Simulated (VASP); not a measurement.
# CsNdO3 (Pm-3m) in VASP: reference runs, part 2 of 2

VASP 6.6.1. Earlier steps stand in the parts before.

## (3) Single point, PBE, collinear spin, ferromagnetic start

INCAR reads:

```
ALGO = Normal ; EDIFF = 1E-7
ENCUT = 520 ; GGA = PE
ISIF = 2 ; ISMEAR = -1
ISPIN = 2 ; LASPH = True
LCHARG = False ; LMAXMIX = 6
LORBIT = 11 ; LREAL = False
LWAVE = False ; MAGMOM = 3 0 0 0 0
NBANDS = 32 ; NELM = 100
PREC = Accurate ; SIGMA = 0.05
```

KPOINTS reads:

```
k-points
0
Gamma
  6 6 6
```

POSCAR reads:

```
CsNdO3
1.0
    4.7175740000      0.0000000000      0.0000000000
    0.0000000000      4.7175740000      0.0000000000
    0.0000000000      0.0000000000      4.7175740000
Nd Cs O
1 1 3
Direct
    0.5000000000      0.5000000000      0.5000000000
    0.0000000000      0.0000000000      0.0000000000
    0.0000000000      0.5000000000      0.5000000000
    0.5000000000      0.0000000000      0.5000000000
    0.5000000000      0.5000000000      0.0000000000
```

Potentials or basis: VASP PAW PBE potentials, release 64 (Nd, Cs_sv, O).

The run is started by

```
$ cat potpaw_PBE.64/Nd/POTCAR potpaw_PBE.64/Cs_sv/POTCAR potpaw_PBE.64/O/POTCAR > POTCAR
$ mpirun -np 1 vasp_std > vasp.out
```

OUTCAR:

```text
EDIFF = 1E-7
   ENCUT = 520
   GGA = PE
   ISIF = 2
   ISMEAR = -1
   ISPIN = 2
   LASPH = True
   LORBIT = 11
   LREAL = False
   NELM = 100
   PREC = Accurate

 ion  position               nearest neighbor table
   1  0.500  0.500  0.500-   3 2.36   4 2.36   5 2.36   5 2.36   4 2.36   3 2.36
   2  0.000  0.000  0.000-
   3  0.000  0.500  0.500-   1 2.36   1 2.36
   4  0.500  0.000  0.500-   1 2.36   1 2.36
   5  0.500  0.500  0.000-   1 2.36   1 2.36

  LATTYP: Found a simple cubic cell.
 ALAT       =     4.7175740000

  Lattice vectors:

 A1 = (   4.7175740000,   0.0000000000,   0.0000000000)
 A2 = (   0.0000000000,   4.7175740000,   0.0000000000)
 A3 = (   0.0000000000,   0.0000000000,   4.7175740000)

Analysis of symmetry for initial positions (statically):
[... 1607 lines left out ...]
  --------------------------------------------------------------------------------------
  -------------------------------------------------------------------------------------
  Total       -5.8750927     -5.8750927     -5.8750927      0.0000000     -0.0000000      0.0000000
  in kB      -89.6538914    -89.6538914    -89.6538914      0.0000000     -0.0000000      0.0000000
  external PRESSURE =     -89.6538914 kB  Pullay stress =       0.0000000 kB

 VOLUME and BASIS-vectors are now :
 -----------------------------------------------------------------------------
  energy-cutoff  :      520.00
  volume of cell :      104.99
      direct lattice vectors                 reciprocal lattice vectors
     4.717574000  0.000000000  0.000000000     0.211973357  0.000000000  0.000000000
     0.000000000  4.717574000  0.000000000     0.000000000  0.211973357  0.000000000
     0.000000000  0.000000000  4.717574000     0.000000000  0.000000000  0.211973357

 POSITION                                       TOTAL-FORCE (eV/Angst)
 -----------------------------------------------------------------------------------
      2.35879      2.35879      2.35879         0.000000      0.000000      0.000000
      0.00000      0.00000      0.00000         0.000000      0.000000      0.000000
      0.00000      2.35879      2.35879         0.000000      0.000000      0.000000
      2.35879      0.00000      2.35879         0.000000      0.000000      0.000000
      2.35879      2.35879      0.00000         0.000000      0.000000      0.000000
 -----------------------------------------------------------------------------------
    total drift:                                0.000000      0.000000      0.000000

  FREE ENERGIE OF THE ION-ELECTRON SYSTEM (eV)
  ---------------------------------------------------
  free  energy   TOTEN  =       -32.5406924041 eV

  energy  without entropy=      -32.5222539448  energy(sigma->0) =      -32.53147317

 total charge

# of ion       s       p       d       f       tot
--------------------------------------------------
    1        1.971   5.340   0.519   2.939  10.769
    2        1.835   4.715   0.034   0.000   6.584
    3        1.580   3.282   0.000   0.000   4.862
    4        1.580   3.282   0.000   0.000   4.862
    5        1.580   3.282   0.000   0.000   4.862
--------------------------------------------------
tot          8.544  19.902   0.554   2.939  31.939

 magnetization (x)

# of ion       s       p       d       f       tot
--------------------------------------------------
    1       -0.011  -0.107   0.045   2.407   2.334
    2        0.000  -0.003   0.002   0.000  -0.001
    3       -0.007  -0.420   0.000   0.000  -0.427
    4       -0.007  -0.420   0.000   0.000  -0.427
    5       -0.007  -0.420   0.000   0.000  -0.427
--------------------------------------------------
tot         -0.032  -1.371   0.047   2.407   1.052
```

OSZICAR:

```text
N       E                     dE             d eps       ncg     rms          rms(c)
DAV:   1     0.317568086765E+03    0.31757E+03   -0.18946E+04  3712   0.274E+03
DAV:   2    -0.733178161901E+01   -0.32490E+03   -0.28708E+03  4672   0.449E+02
DAV:   3    -0.452990754165E+02   -0.37967E+02   -0.37514E+02  4184   0.151E+02
[... 12 lines left out ...]
DAV:  92    -0.325406852926E+02   -0.31099E-04   -0.15967E-04  4216   0.934E-02    0.317E-02
DAV:  93    -0.325406892359E+02   -0.39433E-05   -0.58827E-06  4256   0.270E-02    0.164E-02
DAV:  94    -0.325406919142E+02   -0.26783E-05   -0.99994E-06  4488   0.349E-02    0.177E-02
DAV:  95    -0.325406923131E+02   -0.39890E-06   -0.77974E-07  3608   0.102E-02    0.104E-02
DAV:  96    -0.325406924426E+02   -0.12950E-06   -0.11973E-07  2232   0.472E-03    0.100E-02
DAV:  97    -0.325406924041E+02    0.38531E-07   -0.65171E-08  1488   0.362E-03
   1 F= -.32540692E+02 E0= -.32531473E+02  d E =-.184385E-01  mag=     1.0000
```

Run time: 13 min. Hardware: 1 thread of Intel Xeon Platinum 8259CL at 2.50GHz (Skylake/Cascade Lake), shared host; peak memory 0.32 GiB.

Results:

```
Free energy                                           : -32.5407 eV
Pressure                                              : -9.0 GPa
Band gap on the k mesh                                : none (metal or under the smearing width)
Net moment                                            : 1.00 μB per cell
Site moments                                          : Nd +2.33; Cs -0.00; O -0.43 μB
Valence electrons inside the program's atomic spheres : Nd 10.77; Cs 6.58; O 4.86
```

Levels at points of the mesh, in eV from the Fermi level:
Spin up:
```tsv
k point	band 18	band 19	band 20	band 21	band 22	band 23	band 24	band 25
(0.00, 0.00, 0.00)	-0.46	-0.35	-0.35	-0.35	0.75	0.75	0.75	1.20
(0.50, 0.00, 0.00)	-0.77	-0.71	-0.71	-0.47	0.25	0.45	0.45	0.70
(0.50, 0.50, 0.00)	-0.67	-0.67	-0.46	0.03	0.03	0.17	0.28	0.63
(0.50, 0.50, 0.50)	-0.47	-0.10	-0.10	-0.10	0.19	0.19	0.19	0.28
```
Spin down:
```csv
k point,band 16,band 17,band 18,band 19,band 20,band 21,band 22,band 23,band 24,band 25
"(0.00, 0.00, 0.00)",-1.10,-1.10,-0.92,-0.92,-0.92,1.81,1.81,1.81,2.33,2.34
"(0.50, 0.00, 0.00)",-1.39,-1.35,-1.35,-0.97,-0.97,1.68,1.68,1.81,1.94,2.28
"(0.50, 0.50, 0.00)",-1.64,-1.09,-1.09,-0.97,-0.64,1.60,1.66,1.66,1.91,1.91
"(0.50, 0.50, 0.50)",-1.74,-1.74,-0.62,-0.62,-0.62,1.59,1.59,1.59,1.78,1.78
```

Caveat: the magnetic or orbital state may not be the lowest; spin-orbit coupling is left out, which moves the levels of the heavy elements; without U or exact exchange the f levels are misplaced, which can shift volumes. The state reached can hang on the start; a lower one may exist.
